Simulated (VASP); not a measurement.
# Driving VASP from ASE on PbO2 (Plattnerite), part 3 of 3

Do ASE scripts that read PbO2 (Plattnerite) from different structure formats give one answer, and do several routes find one equilibrium volume? All runs use PBEsol. Left out of this account: 1 further run (fields: a reference on another mesh). The start is a cell from a database of measured crystal structures.

VASP 6.6.1; PBEsol; plane waves and PAW (Pb_d, O).

So far. Step 4 (Full relaxation (PBEsol, through ASE)): It ends with a largest force of 0.006 eV/Å and a pressure of 0.07 GPa. Step 5 (Energy against volume, from ASE (PBEsol)): The fitted volume lies +0.17 % from the relaxed one.

## (6) Relaxation driven by ASE (PBEsol)

Here ASE drives the relaxation and calls VASP for forces and stress at each step.

run.py reads:

```python
import numpy as np
from ase.calculators.vasp import Vasp
from ase import Atoms
from ase.optimize import BFGS
from ase.filters import FrechetCellFilter

atoms = Atoms(['Pb', 'Pb', 'O', 'O', 'O', 'O'],
              cell=[[4.9577, 0.0, 0.0], [0.0, 4.9577, 0.0], [0.0, 0.0, 3.3879]],
              scaled_positions=[[0.0, 0.0, 0.0], [0.5, 0.5, 0.5], [0.3072, 0.3072, 0.0], [0.1928, 0.8072, 0.5], [0.6928, 0.6928, 0.0], [0.8072, 0.1928, 0.5]],
              pbc=True)

calc = Vasp(
    xc='pbesol',
    pp='PBE',
    prec='Accurate',
    encut=520,
    ediff=1e-06,
    nelm=100,
    ismear=-1,
    sigma=0.05,
    lreal=False,
    algo='Normal',
    nbands=32,
    lorbit=11,
    lwave=False,
    lcharg=False,
    kpar=4,
    isif=2,
    pp_version='64',
    setups={'Pb': '_d', 'O': ''},
    kpts=(6, 6, 9),
    gamma=True,
    txt='vasp.out',
)
atoms.calc = calc

BFGS(FrechetCellFilter(atoms)).run(fmax=0.02, steps=30)
print("cell (A, degrees):", np.round(atoms.cell.cellpar(), 4))
print("volume (A^3):", round(atoms.get_volume(), 4))
print("energy (eV):", round(atoms.get_potential_energy(), 6))
print("Fermi level (eV):", round(calc.get_fermi_level(), 4))
print("forces (eV/A):")
print(np.round(atoms.get_forces(), 4))
print("stress (GPa, Voigt, tension positive):", np.round(atoms.get_stress() * 160.21766, 3))
```

PAW data sets: Pb_d and O (PBE family, release 64).

Started as:

```bash
$ export ASE_VASP_COMMAND="mpirun -np 4 vasp_std"
$ python run.py
```

The log of the run:

```text
Step     Time          Energy          fmax
BFGS:    0 --:--:--      -34.035250        0.366903
BFGS:    1 --:--:--      -34.039481        0.329132
BFGS:    2 --:--:--      -34.059705        0.050866
BFGS:    3 --:--:--      -34.060111        0.042578
BFGS:    4 --:--:--      -34.060401        0.022036
BFGS:    5 --:--:--      -34.060466        0.017543
cell (A, degrees): [ 4.995   4.995   3.4201 90.     90.     90.    ]
volume (A^3): 85.3328
energy (eV): -34.058079
Fermi level (eV): 4.0688
forces (eV/A):
[[ 0.     -0.      0.    ]
 [ 0.     -0.      0.    ]
 [ 0.0023  0.0023 -0.    ]
 [-0.0023  0.0023 -0.    ]
 [-0.0023 -0.0023  0.    ]
 [ 0.0023 -0.0023  0.    ]]
stress (GPa, Voigt, tension positive): [-0.028 -0.028  0.198 -0.    -0.    -0.   ]
```

The job ended after 97 s (4 MPI ranks of Intel Xeon 6975P-C (Granite Rapids), shared host; peak memory 1 GiB; 6.2 min of CPU time).

The INCAR that ASE wrote:

```
ENCUT = 520.000000
SIGMA = 0.050000
EDIFF = 1.00e-06
ALGO = Normal
GGA = PS
PREC = Accurate
ISIF = 2
ISMEAR = -1
KPAR = 4
LORBIT = 11
NBANDS = 32
NELM = 100
LCHARG = .FALSE.
LWAVE = .FALSE.
LREAL = .FALSE.
```

ASE turned this into the KPOINTS:

```
KPOINTS created by Atomic Simulation Environment
0
Gamma
6 6 9
0 0 0
```

VASP's own log, vasp.out (the last of its runs):

```text
[... set-up lines as in an earlier step ...]
 entering main loop
       N       E                     dE             d eps       ncg     rms          rms(c)
DAV:   1     0.672697647409E+03    0.67270E+03   -0.26333E+04  3208   0.197E+03
DAV:   2     0.471727411175E+02   -0.62552E+03   -0.60018E+03  3584   0.536E+02
DAV:   3    -0.357407373922E+02   -0.82913E+02   -0.81431E+02  4120   0.215E+02
DAV:   4    -0.389337958105E+02   -0.31931E+01   -0.31853E+01  3848   0.465E+01
DAV:   5    -0.390739831160E+02   -0.14019E+00   -0.14016E+00  4408   0.904E+00    0.128E+01
DAV:   6    -0.341305878355E+02    0.49434E+01   -0.20036E+01  5072   0.524E+01    0.443E+00
DAV:   7    -0.341155061107E+02    0.15082E-01   -0.15354E+00  3592   0.940E+00    0.268E+00
DAV:   8    -0.340854240456E+02    0.30082E-01   -0.43810E-01  5016   0.611E+00    0.114E+00
DAV:   9    -0.340592469783E+02    0.26177E-01   -0.10195E-01  5264   0.397E+00    0.124E-01
DAV:  10    -0.340605415950E+02   -0.12946E-02   -0.95996E-03  3688   0.586E-01    0.111E-01
DAV:  11    -0.340604833705E+02    0.58225E-04   -0.31877E-04  4992   0.183E-01    0.412E-02
DAV:  12    -0.340604682976E+02    0.15073E-04   -0.48895E-05  4256   0.466E-02    0.115E-02
DAV:  13    -0.340604671769E+02    0.11208E-05   -0.28408E-06  3408   0.164E-02    0.410E-03
DAV:  14    -0.340604663904E+02    0.78643E-06   -0.15896E-06  2760   0.166E-02
   1 F= -.34060466E+02 E0= -.34058079E+02  d E =-.477535E-02
```

Parts of OUTCAR (step 6):

```text
   ENCUT  =  520.0 eV  38.22 Ry    6.18 a.u.   9.29  9.29  6.36*2*pi/ulx,y,z

   NELECT =      52.0000    total number of electrons

 E-fermi :   4.0688

 k-point     1 :       0.0000    0.0000    0.0000
  band No.  band energies     occupation
    ...
     23       3.3963      2.00000
     24       3.3963      2.00000
     25       3.4360      1.99999
     26       3.4360      1.99999
     27       4.1227      0.50792
     28       8.1438      0.00000
     29       9.7282      0.00000
     30       9.7282      0.00000
     31      13.4928      0.00000
     32      13.7471      0.00000

  Total        0.0148335      0.0148335     -0.1052559     -0.0000000      0.0000000      0.0000000
  in kB        0.2785086      0.2785086     -1.9762470     -0.0000000      0.0000000      0.0000000
  external PRESSURE =      -0.4730766 kB  Pullay stress =       0.0000000 kB

 POSITION                                       TOTAL-FORCE (eV/Angst)
 -----------------------------------------------------------------------------------
      0.00000      0.00000      0.00000         0.000000     -0.000000      0.000000
      2.49752      2.49752      1.71004         0.000000     -0.000000      0.000000
      1.53635      1.53635     -0.00000         0.002289      0.002289     -0.000000
      0.96117      4.03388      1.71004        -0.002289      0.002289     -0.000000
      3.45870      3.45870     -0.00000        -0.002289     -0.002289      0.000000
      4.03388      0.96117      1.71004         0.002289     -0.002289      0.000000
 -----------------------------------------------------------------------------------
    total drift:                                0.000000     -0.000000     -0.000000

  FREE ENERGIE OF THE ION-ELECTRON SYSTEM (eV)
  ---------------------------------------------------
  free  energy   TOTEN  =       -34.0604663904 eV

  energy  without entropy=      -34.0556910422  energy(sigma->0) =      -34.05807872

[... 5 parts as in an earlier step ...]

[... 11 further parts left out ...]
```

Numbers from this step:

| Property | Result |
| --- | --- |
| optimizer steps | 5 |
| volume after bfgs | 14.22 Å³/atom |

## (7) Side by side

| run | atoms | mesh | energy (eV/atom) | pressure (GPa) |
| --- | --- | --- | --- | --- |
| ASE, structure read from a POSCAR | 6 | 6×6×9 | -5.67226 | 3.554 |
| ASE, structure read from a CIF with its space group | 6 | 6×6×8 | -5.67236 | 3.558 |

## (8) Total energy, forces and stress (PBEsol, through ASE), changed input

A single point gives energy, forces and stress at these settings. Some settings are moved from the usual, to see what they do.

run.py: that of step 6 with these lines changed.

```diff
@@ -3,4 +3,3 @@
 from ase import Atoms
-from ase.optimize import BFGS
-from ase.filters import FrechetCellFilter
+from ase.dft.bandgap import bandgap
 
@@ -15,3 +14,3 @@
     prec='Accurate',
-    encut=520,
+    encut=250,
     ediff=1e-06,
@@ -22,3 +21,3 @@
     algo='Normal',
-    nbands=32,
+    nbands=28,
     lorbit=11,
@@ -28,2 +27,3 @@
     isif=2,
+    maxmix=5,
     pp_version='64',
@@ -36,5 +36,2 @@
 
-BFGS(FrechetCellFilter(atoms)).run(fmax=0.02, steps=30)
-print("cell (A, degrees):", np.round(atoms.cell.cellpar(), 4))
-print("volume (A^3):", round(atoms.get_volume(), 4))
 print("energy (eV):", round(atoms.get_potential_energy(), 6))
@@ -44 +41,3 @@
 print("stress (GPa, Voigt, tension positive):", np.round(atoms.get_stress() * 160.21766, 3))
+gap, p1, p2 = bandgap(calc, direct=False)
+print("gap on the mesh (eV):", round(gap, 4))
```

The log of the run:

```text
energy (eV): -34.991109
Fermi level (eV): 4.355
forces (eV/A):
[[ 0.      0.      0.    ]
 [ 0.      0.      0.    ]
 [ 0.0295  0.0295 -0.    ]
 [-0.0295  0.0295 -0.    ]
 [-0.0295 -0.0295  0.    ]
 [ 0.0295 -0.0295  0.    ]]
stress (GPa, Voigt, tension positive): [76.78  76.78  72.984 -0.    -0.    -0.   ]
gap on the mesh (eV): 0.0
```

The job ended after 5.6 s (4 MPI ranks; peak memory 0.58 GiB).

ASE turned this into the INCAR:

```
ENCUT = 250.000000
SIGMA = 0.050000
EDIFF = 1.00e-06
ALGO = Normal
GGA = PS
PREC = Accurate
ISIF = 2
ISMEAR = -1
KPAR = 4
LORBIT = 11
MAXMIX = 5
NBANDS = 28
NELM = 100
LCHARG = .FALSE.
LWAVE = .FALSE.
LREAL = .FALSE.
```

The KPOINTS that ASE wrote:

```
KPOINTS created by Atomic Simulation Environment
0
Gamma
6 6 9
0 0 0
```

vasp.out:

```text
[... set-up lines as in an earlier step ...]
 entering main loop
       N       E                     dE             d eps       ncg     rms          rms(c)
DAV:   1     0.497117553373E+03    0.49712E+03   -0.18239E+04  2812   0.130E+03
DAV:   2     0.165778778776E+02   -0.48054E+03   -0.47290E+03  3168   0.441E+02
DAV:   3    -0.364008050830E+02   -0.52979E+02   -0.52126E+02  3472   0.172E+02
DAV:   4    -0.379946514398E+02   -0.15938E+01   -0.15813E+01  3332   0.315E+01
DAV:   5    -0.380448462335E+02   -0.50195E-01   -0.50180E-01  3680   0.516E+00    0.108E+01
DAV:   6    -0.353289987615E+02    0.27158E+01   -0.81324E+00  4208   0.358E+01    0.593E+00
DAV:   7    -0.350776648761E+02    0.25133E+00   -0.70182E-01  3716   0.606E+00    0.314E+00
DAV:   8    -0.349935485954E+02    0.84116E-01   -0.12802E-01  3096   0.310E+00    0.263E-01
DAV:   9    -0.349926317256E+02    0.91687E-03   -0.13402E-02  4336   0.105E+00    0.848E-02
DAV:  10    -0.349930273647E+02   -0.39564E-03   -0.16808E-03  4228   0.602E-01    0.184E-02
DAV:  11    -0.349930248957E+02    0.24690E-05   -0.57517E-05  4224   0.122E-01    0.911E-03
DAV:  12    -0.349930256646E+02   -0.76890E-06   -0.12017E-05  3996   0.614E-02    0.398E-03
DAV:  13    -0.349930259748E+02   -0.31023E-06   -0.15294E-06  1672   0.183E-02
   1 F= -.34993026E+02 E0= -.34991109E+02  d E =-.383431E-02
```

From OUTCAR (step 8):

```text
   k-points           NKPTS =     50   k-points in BZ     NKDIM =     50   number of bands    NBANDS=     28

   ENCUT  =  250.0 eV  18.37 Ry    4.29 a.u.   6.39  6.39  4.37*2*pi/ulx,y,z

   NELECT =      52.0000    total number of electrons

 E-fermi :   4.3550

 k-point     1 :       0.0000    0.0000    0.0000
  band No.  band energies     occupation
    ...
     22       3.6054      2.00000
     23       3.6054      2.00000
     24       3.6360      2.00000
     25       3.6360      2.00000
     26       3.7040      2.00000
     27       4.4530      0.24701
     28       8.7062      0.00000

  Total      -39.9050702    -39.9050702    -37.9320662      0.0000000      0.0000000      0.0000000
  in kB     -767.7990884   -767.7990884   -729.8372284      0.0000000      0.0000000      0.0000000
  external PRESSURE =    -755.1451350 kB  Pullay stress =       0.0000000 kB

 POSITION                                       TOTAL-FORCE (eV/Angst)
 -----------------------------------------------------------------------------------
      0.00000      0.00000      0.00000         0.000000      0.000000      0.000000
      2.47885      2.47885      1.69395         0.000000      0.000000      0.000000
      1.52301      1.52301      0.00000         0.029494      0.029494     -0.000000
      0.95584      4.00186      1.69395        -0.029494      0.029494     -0.000000
      3.43469      3.43469      0.00000        -0.029494     -0.029494      0.000000
      4.00186      0.95584      1.69395         0.029494     -0.029494      0.000000
 -----------------------------------------------------------------------------------
    total drift:                                0.000000      0.000000      0.000000

  FREE ENERGIE OF THE ION-ELECTRON SYSTEM (eV)
  ---------------------------------------------------
  free  energy   TOTEN  =       -34.9930259748 eV

  energy  without entropy=      -34.9891916675  energy(sigma->0) =      -34.99110882

[... 5 parts as in an earlier step ...]

[... 10 further parts left out ...]
```

The run converged; its settings lie outside those of the reference runs, so its numbers are set aside.

Against the sound run on this cell (a single point (PBEsol, through ASE)) the energy at zero smearing moves by -159.6 meV an atom and the pressure by -79.07 GPa.

Settings moved from the usual: ENCUT = 250, MAXMIX = 5 and NBANDS = 28.

The cutoff falls from 520 to 250 eV, which shrinks the basis; the stress suffers most (Pulay stress), and PAW energies need not rise evenly as the basis shrinks. MAXMIX acts on the way to self-consistency or on speed; a fully converged result doesn't depend on them, though slow mixing can meet EDIFF with the stress still off.

## (9) Results

| Item | Value |
| --- | --- |
| energy, ASE, structure read from a POSCAR | -5.67226 eV/atom |
| energy, ASE, structure read from a CIF with its space group | -5.67236 eV/atom |
| volume from VASP's own relaxation | 14.21 Å³/atom |
| volume from the fit of the ASE volume loop | 14.24 Å³/atom |
| volume from BFGS in ASE | 14.22 Å³/atom |

With the structure read from a CIF with its space group, ASE's run differs from the first script by -0.1 meV an atom, which comes from its other mesh. The routes to the equilibrium volume agree within 0.17 %. VASP's relaxation keeps the plane waves of its start, while ASE starts VASP afresh at each cell, and a loop at fixed shape can't relax anything but the volume.

[Lines on the potential files, build, host, timing and source positions are cut from VASP's logs without a mark.]

[Logs are printed without paths, hosts, clocks, repeated set-up lines and the standing remarks that a program may print on its own settings, such as how far it seeks lower states.]

[Hosts, paths, dates, database ids (printed as entryN), source tags and the programs' standing remarks are cut or masked in the printed files.]

[A measured line is paired with the nearest computed mode of its activity, which favours agreement.]

[In band tables of VASP the shares of atoms and orbitals are scaled to a sum of 1 inside the atoms' spheres.]
